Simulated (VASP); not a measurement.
# ThTeO (P4/nmm) in VASP: single point with PBEsol

Aim: the single point of ThTeO with PBEsol.

All numbers are computed with VASP 6.6.1; they aren't measurements. Logs are shortened: lines on timing, memory, paths and dates and some standing lists are left out, and cuts for length are marked.

## 1. The cell of the first run

Symmetry: P4/nmm, No. 129, tetragonal system. The conventional cell has a = 4.053 Å, b = 4.053 Å, c = 8.233 Å, α = 90.00°, β = 90.00°, γ = 90.00°. Th (site symmetry 4mm) has 4 O at 2.40 Å and 4 Te at 3.27 Å within 3.3 Å. Within 4.3 Å of Te (site symmetry 4mm) lie 6 Th at 3.27 to 4.16 Å and 4 O at 3.51 Å and 8 Te at 3.81 to 4.05 Å. Within 3.2 Å of O (site symmetry -4m2) lie 4 Th at 2.40 Å and 4 O at 2.87 Å.

## 2. Single point, PBEsol

Input file INCAR:

```
PREC     = Accurate       # precision mode
ENCUT    = 520            # plane-wave cutoff, eV
EDIFF    = 1E-7           # SCF threshold, eV
ISMEAR   = 0              # smearing method
SIGMA    = 0.01           # smearing width, eV
LREAL    = F              # projectors in reciprocal space
LASPH    = T              # aspherical terms in the spheres
NELM     = 100            # most SCF steps
ALGO     = Normal         # electronic algorithm
ISIF     = 2              # what is computed and relaxed
LWAVE    = F              # write WAVECAR
LCHARG   = T              # write CHGCAR
GGA      = PS             # functional
LELF     = T              # ELF
LVHAR    = T            
NBANDS   = 33             # bands
```

Input file KPOINTS:

```
Automatic mesh
0
Gamma
  10 10 6
```

Input file POSCAR:

```
ThTeO
1.0
    4.0528702771      0.0000000000      0.0000000000
    0.0000000000      4.0528702771      0.0000000000
    0.0000000000      0.0000000000      8.2328491408
Th Te O
2 2 2
Direct
    0.5000000000      0.0000000000      0.1569285447
    0.0000000000      0.5000000000      0.8430714553
    0.5000000000      0.0000000000      0.6520413187
    0.0000000000      0.5000000000      0.3479586813
    0.0000000000      0.0000000000      0.0000000000
    0.5000000000      0.5000000000      0.0000000000
```

Potentials or basis: VASP PAW PBE potentials, release 64 (Th, Te, O).

Started as:

```sh
cat potpaw_PBE.64/Th/POTCAR potpaw_PBE.64/Te/POTCAR potpaw_PBE.64/O/POTCAR > POTCAR
mpirun -np 1 vasp_std > vasp.out
```

OUTCAR:

```text
PREC = Accurate
   ENCUT = 520
   EDIFF = 1E-7
   ISMEAR = 0
   LREAL = F
   LASPH = T
   NELM = 100
   ISIF = 2
   GGA = PS

 ion  position               nearest neighbor table
   1  0.500  0.000  0.157-   5 2.40   6 2.40   6 2.40   5 2.40   4 3.27   4 3.27   4 3.27   4 3.27

   2  0.000  0.500  0.843-   5 2.40   6 2.40   5 2.40   6 2.40   3 3.27   3 3.27   3 3.27   3 3.27

   3  0.500  0.000  0.652-   2 3.27   2 3.27   2 3.27   2 3.27
   4  0.000  0.500  0.348-   1 3.27   1 3.27   1 3.27   1 3.27
   5  0.000  0.000  0.000-   1 2.40   2 2.40   2 2.40   1 2.40
   6  0.500  0.500  0.000-   1 2.40   2 2.40   1 2.40   2 2.40

  LATTYP: Found a simple tetragonal cell.
 ALAT       =     4.0528702771
 C/A-ratio  =     2.0313626092

  Lattice vectors:

 A1 = (   4.0528702771,   0.0000000000,   0.0000000000)
 A2 = (   0.0000000000,   4.0528702771,   0.0000000000)
 A3 = (   0.0000000000,   0.0000000000,   8.2328491408)

Analysis of symmetry for initial positions (statically):
=====================================================================
 Subroutine PRICEL returns:
 Original cell was already a primitive cell.

 Routine SETGRP: Setting up the symmetry group for a
 simple tetragonal supercell.

 Subroutine GETGRP returns: Found 16 space group operations
 (whereof  8 operations were pure point group operations)
 out of a pool of 16 trial point group operations.

The static configuration has the point symmetry D_2d.
 The point group associated with its full space group is D_4h.

Analysis of symmetry for dynamics (positions and initial velocities):
=====================================================================
 Subroutine PRICEL returns:
 Original cell was already a primitive cell.

 Routine SETGRP: Setting up the symmetry group for a
 simple tetragonal supercell.

 Subroutine GETGRP returns: Found 16 space group operations
 (whereof  8 operations were pure point group operations)
 out of a pool of 16 trial point group operations.

The dynamic configuration has the point symmetry D_2d.
 The point group associated with its full space group is D_4h.

 Subroutine INISYM returns: Found 16 space group operations
 (whereof  8 operations are pure point group operations),
 and found     1 'primitive' translations

----------------------------------------------------------------------------------------

                                     Primitive cell

  volume of cell :     135.2308

  direct lattice vectors                    reciprocal lattice vectors
     4.052870277  0.000000000  0.000000000     0.246738714  0.000000000  0.000000000
     0.000000000  4.052870277  0.000000000     0.000000000  0.246738714  0.000000000
     0.000000000  0.000000000  8.232849141     0.000000000  0.000000000  0.121464633

  length of vectors
     4.052870277  4.052870277  8.232849141     0.246738714  0.246738714  0.121464633

  position of ions in fractional coordinates (direct lattice)
     0.500000000  0.000000000  0.156928545
     0.000000000  0.500000000  0.843071455
     0.500000000  0.000000000  0.652041319
     0.000000000  0.500000000  0.347958681
     0.000000000  0.000000000  0.000000000
     0.500000000  0.500000000  0.000000000

  ion indices of the primitive-cell ions
   primitive index   ion index
                 1           1
                 2           2
                 3           3
                 4           4
                 5           5
                 6           6

----------------------------------------------------------------------------------------

 KPOINTS: Automatic mesh

Automatic generation of k-mesh.
 Grid dimensions read from file:
 generate k-points for:   10   10    6

 Generating k-lattice:

  Cartesian coordinates                     Fractional coordinates (reciprocal lattice)
     0.024673871  0.000000000  0.000000000     0.100000000  0.000000000  0.000000000
     0.000000000  0.024673871  0.000000000     0.000000000  0.100000000  0.000000000
     0.000000000  0.000000000  0.020244106     0.000000000  0.000000000  0.166666667

  Length of vectors
     0.024673871  0.024673871  0.020244106

  Shift w.r.t. Gamma in fractional coordinates (k-lattice)
     0.000000000  0.000000000  0.000000000

 Subroutine IBZKPT returns following result:
 ===========================================

 Found     84 irreducible k-points:

 Following reciprocal coordinates:
            Coordinates               Weight
  0.000000  0.000000  0.000000      1.000000
  0.100000  0.000000  0.000000      4.000000
  0.200000  0.000000  0.000000      4.000000
  0.300000  0.000000  0.000000      4.000000
  0.400000  0.000000  0.000000      4.000000
  0.500000  0.000000  0.000000      2.000000
[... 16 lines left out ...]
  0.100000  0.000000  0.166667      8.000000
  0.200000  0.000000  0.166667      8.000000
 [... further k-points ...]
   k-points           NKPTS =     84   k-points in BZ     NKDIM =     84   number of bands    NBANDS=     33
   number of dos      NEDOS =    301   number of ions     NIONS =      6
   total plane-waves  NPLWV =  57600
   dimension x,y,z NGX =    30 NGY =   30 NGZ =   64
   dimension x,y,z NGXF=    60 NGYF=   60 NGZF=  128
   ions per type =               2   2   2
   NGX,Y,Z   is equivalent  to a cutoff of  12.31, 12.31, 12.92 a.u.
   NGXF,Y,Z  is equivalent  to a cutoff of  24.61, 24.61, 25.85 a.u.
 SYSTEM =  unknown system
   PREC   = accura    normal or accurate (medium, high low for compatibility)
   ISTART =      0    job   : 0-new  1-cont  2-samecut
   ICHARG =      2    charge: 1-file 2-atom 10-const
   ISPIN  =      1    spin polarized calculation?
   LNONCOLLINEAR =      F non collinear calculations
   LSORBIT =      F    spin-orbit coupling
   LASPH  =      T    aspherical Exc in radial PAW
   ENCUT  =  520.0 eV  38.22 Ry    6.18 a.u.   7.54  7.54 15.31*2*pi/ulx,y,z
   NELM   =    100;   NELMIN=  2; NELMDL= -5     # of ELM steps
   EDIFF  = 0.1E-06   stopping-criterion for ELM
   LREAL  =      F    real-space projection
   EDIFFG = 0.1E-05   stopping-criterion for IOM
   NSW    =      0    number of steps for IOM
   IBRION =     -1    ionic relax: 0-MD 1-quasi-New 2-CG
   NFREE  =      0    steps in history (QN), initial steepest desc. (CG)
   ISIF   =      2    stress and relaxation
   ISYM   =      2    0-nonsym 1-usesym 2-fastsym
   POTIM  = 0.5000    time-step for ionic-motion
   TEBEG  =    0.0;   TEEND  =   0.0 temperature during run
   PSTRESS=    0.0 pullay stress
   NELECT =      48.0000    total number of electrons
   NUPDOWN=      -1.0000    fix difference up-down
   EMIN   =  10.00;   EMAX   =-10.00  energy-range for DOS
   EFERMI =   0.00;   METHOD = LEGACY
   ISMEAR =     0;   SIGMA  =   0.01  broadening in eV -4-tet -1-fermi 0-gaus
   EFERMI_NEDOS =   21; number of points for ismear=-14 and -15
   IALGO  =     38    algorithm
   IMIX   =      4    mixing-type and parameters
     AMIX     =   0.40;   BMIX     =  1.00
     AMIX_MAG =   1.60;   BMIX_MAG =  1.00
  volume/ion in A,a.u.               =      22.54       152.10
  Fermi-wavevector in a.u.,A,eV,Ry     =   1.159124  2.190428 18.280372  1.343569
  Thomas-Fermi vector in A             =   2.295720
   LORBIT       =      0    0 simple, 1 ext, 2 COOP (PROOUT), +10 PAW based schemes
   GGA     = PS    functional components
   LHFCALC =     F    Hartree Fock is set to
   AEXX    =    0.0000 exact exchange contribution
   IVDW    =     0    specifies the selected vdW correction
   LEPSILON=     F    determine dielectric tensor
   LRPA    =     F    only Hartree local field effects (RPA)
 non-spin polarized calculation
 Gauss-broadening in eV      SIGMA  =   0.01
  energy-cutoff  :      520.00
  volume of cell :      135.23
 maximum number of plane-waves:      3676
   NGX = 15   NGY = 15   NGZ = 31

 number of electron      48.0000001 magnetization

 Free energy of the ion-electron system (eV)
  ---------------------------------------------------
  ext. energy  EPLUGINS =         0.00000000
  ---------------------------------------------------
  free energy    TOTEN  =       -49.62069026 eV

  energy without entropy =      -49.62069026  energy(sigma->0) =      -49.62069026

 E-fermi :   7.2845     XC(G=0): -10.6181

 val. band max:        7.1230421451   @ k =   0.0000   0.0000   0.0000
 cond. band min:       7.5525815950   @ k =   0.0000   0.0000   0.0000
 fundamental gap:      0.4295394499
 Fermi energy:         7.2844540701

 k-point     1 :       0.0000    0.0000    0.0000
  band No.  band energies     occupation
      1     -32.4833      2.00000
      2     -32.3896      2.00000
      3     -13.7763      2.00000
      4     -11.9940      2.00000
      5     -10.6158      2.00000
      6     -10.6158      2.00000
[... 25 lines left out ...]
     32       9.6731      0.00000
     33       9.6904      0.00000

 k-point     2 :       0.1000    0.0000    0.0000
  band No.  band energies     occupation
      1     -32.4787      2.00000
      2     -32.3896      2.00000
      3     -13.7814      2.00000
      4     -12.2186      2.00000
      5     -10.5991      2.00000
      6     -10.4667      2.00000
[... 25 lines left out ...]
     32       9.5721      0.00000
     33       9.6616      0.00000

 k-point     3 :       0.2000    0.0000    0.0000
  band No.  band energies     occupation
      1     -32.4662      2.00000
      2     -32.3903      2.00000
      3     -13.7932      2.00000
      4     -12.6576      2.00000
      5     -10.5521      2.00000
      6     -10.3921      2.00000
[... 25 lines left out ...]
     32       9.5174      0.00000
     33       9.6828      0.00000

 k-point     4 :       0.3000    0.0000    0.0000
  band No.  band energies     occupation
      1     -32.4485      2.00000
      2     -32.3932      2.00000
      3     -13.7967      2.00000
      4     -13.0869      2.00000
      5     -10.4832      2.00000
      6     -10.4827      2.00000
[... 25 lines left out ...]
     32       9.5581      0.00000
     33       9.7016      0.00000

 k-point     5 :       0.4000    0.0000    0.0000
  band No.  band energies     occupation
      1     -32.4294      2.00000
      2     -32.4003      2.00000
      3     -13.7608      2.00000
      4     -13.4247      2.00000
      5     -10.4771      2.00000
      6     -10.4027      2.00000
[... 604 lines left out ...]
 k-point    22 :       0.0000    0.0000    0.1667
  band No.  band energies     occupation
      1     -32.4833      2.00000
      2     -32.3896      2.00000
      3     -13.7759      2.00000
      4     -11.9940      2.00000
      5     -10.6156      2.00000
      6     -10.6156      2.00000
[... 25 lines left out ...]
     32       9.6791      0.00000
     33       9.6798      0.00000

 k-point    23 :       0.1000    0.0000    0.1667
  band No.  band energies     occupation
      1     -32.4787      2.00000
      2     -32.3896      2.00000
      3     -13.7811      2.00000
      4     -12.2186      2.00000
      5     -10.5989      2.00000
      6     -10.4691      2.00000
[... 25 lines left out ...]
     32       9.5771      0.00000
     33       9.6594      0.00000

 k-point    24 :       0.2000    0.0000    0.1667
  band No.  band energies     occupation
      1     -32.4662      2.00000
      2     -32.3903      2.00000
      3     -13.7930      2.00000
      4     -12.6577      2.00000
      5     -10.5519      2.00000
      6     -10.3902      2.00000
[... 25 lines left out ...]
     32       9.5727      0.00000
     33       9.6824      0.00000

 [... further k-points ...]

------------------------ aborting loop because EDIFF is reached ----------------------------------------

  FORCE on cell =-STRESS in cart. coord.  units (eV):
  Direction    XX          YY          ZZ          XY          YZ          ZX
  --------------------------------------------------------------------------------------
  -------------------------------------------------------------------------------------
  Total       -1.3156661     -1.3156661     -1.3422544      0.0000000      0.0000000      0.0000000
  in kB      -15.5876516    -15.5876516    -15.9026630      0.0000000      0.0000000      0.0000000
  external PRESSURE =     -15.6926554 kB  Pullay stress =       0.0000000 kB

 VOLUME and BASIS-vectors are now :
 -----------------------------------------------------------------------------
  energy-cutoff  :      520.00
  volume of cell :      135.23
      direct lattice vectors                 reciprocal lattice vectors
     4.052870277  0.000000000  0.000000000     0.246738714  0.000000000  0.000000000
     0.000000000  4.052870277  0.000000000     0.000000000  0.246738714  0.000000000
     0.000000000  0.000000000  8.232849141     0.000000000  0.000000000  0.121464633

 POSITION                                       TOTAL-FORCE (eV/Angst)
 -----------------------------------------------------------------------------------
      2.02644      0.00000      1.29197         0.000000     -0.000000      0.050969
      0.00000      2.02644      6.94088        -0.000000     -0.000000     -0.050969
      2.02644      0.00000      5.36816         0.000000     -0.000000     -0.013990
      0.00000      2.02644      2.86469        -0.000000      0.000000      0.013990
      0.00000      0.00000      0.00000        -0.000000     -0.000000     -0.000000
      2.02644      2.02644      0.00000        -0.000000      0.000000     -0.000000
 -----------------------------------------------------------------------------------
    total drift:                                0.000000      0.000000      0.000000

  FREE ENERGIE OF THE ION-ELECTRON SYSTEM (eV)
  ---------------------------------------------------
  free  energy   TOTEN  =       -49.6206902589 eV

  energy  without entropy=      -49.6206902589  energy(sigma->0) =      -49.62069026
```

Run time: 9.3 min. Hardware: 1 thread of AMD EPYC 7R43 (Zen 3), shared host; peak memory 0.46 GiB.

What came out:

- Free energy: -49.6207 eV
- Pressure: -1.6 GPa
- Largest force: 0.051 eV/Å
- Band gap on the k mesh: 0.43 eV

Forces on the atoms (eV/Å):
```
Th   0.000  0.000  0.051
Th   0.000  0.000 -0.051
Te   0.000  0.000 -0.014
Te   0.000  0.000  0.014
O    0.000  0.000  0.000
O    0.000  0.000  0.000
```

Levels at points of the mesh, in eV from the valence-band top:
```csv
k point,band 21,band 22,band 23,band 24,band 25,band 26,band 27,band 28
"(0.00, 0.00, 0.00)",-1.27,-0.12,0.00,0.00,0.43,1.23,1.44,1.82
"(0.50, 0.00, 0.00)",-1.24,-1.24,-1.24,-1.24,1.46,1.46,2.34,2.34
"(0.50, 0.50, 0.00)",-2.24,-2.24,-1.95,-1.95,1.82,1.82,2.08,2.08
"(0.00, 0.00, 0.50)",-1.05,-1.05,-0.32,-0.32,0.57,1.07,1.79,1.82
"(0.50, 0.00, 0.50)",-1.20,-1.20,-1.02,-1.02,1.72,1.72,2.09,2.09
"(0.50, 0.50, 0.50)",-2.25,-2.25,-1.73,-1.73,1.96,1.96,2.22,2.22
```

Caveat: the PAW data sets were made with another functional, which shifts forces and pressure a little; spin-orbit coupling is left out, which moves the levels of the heavy elements.
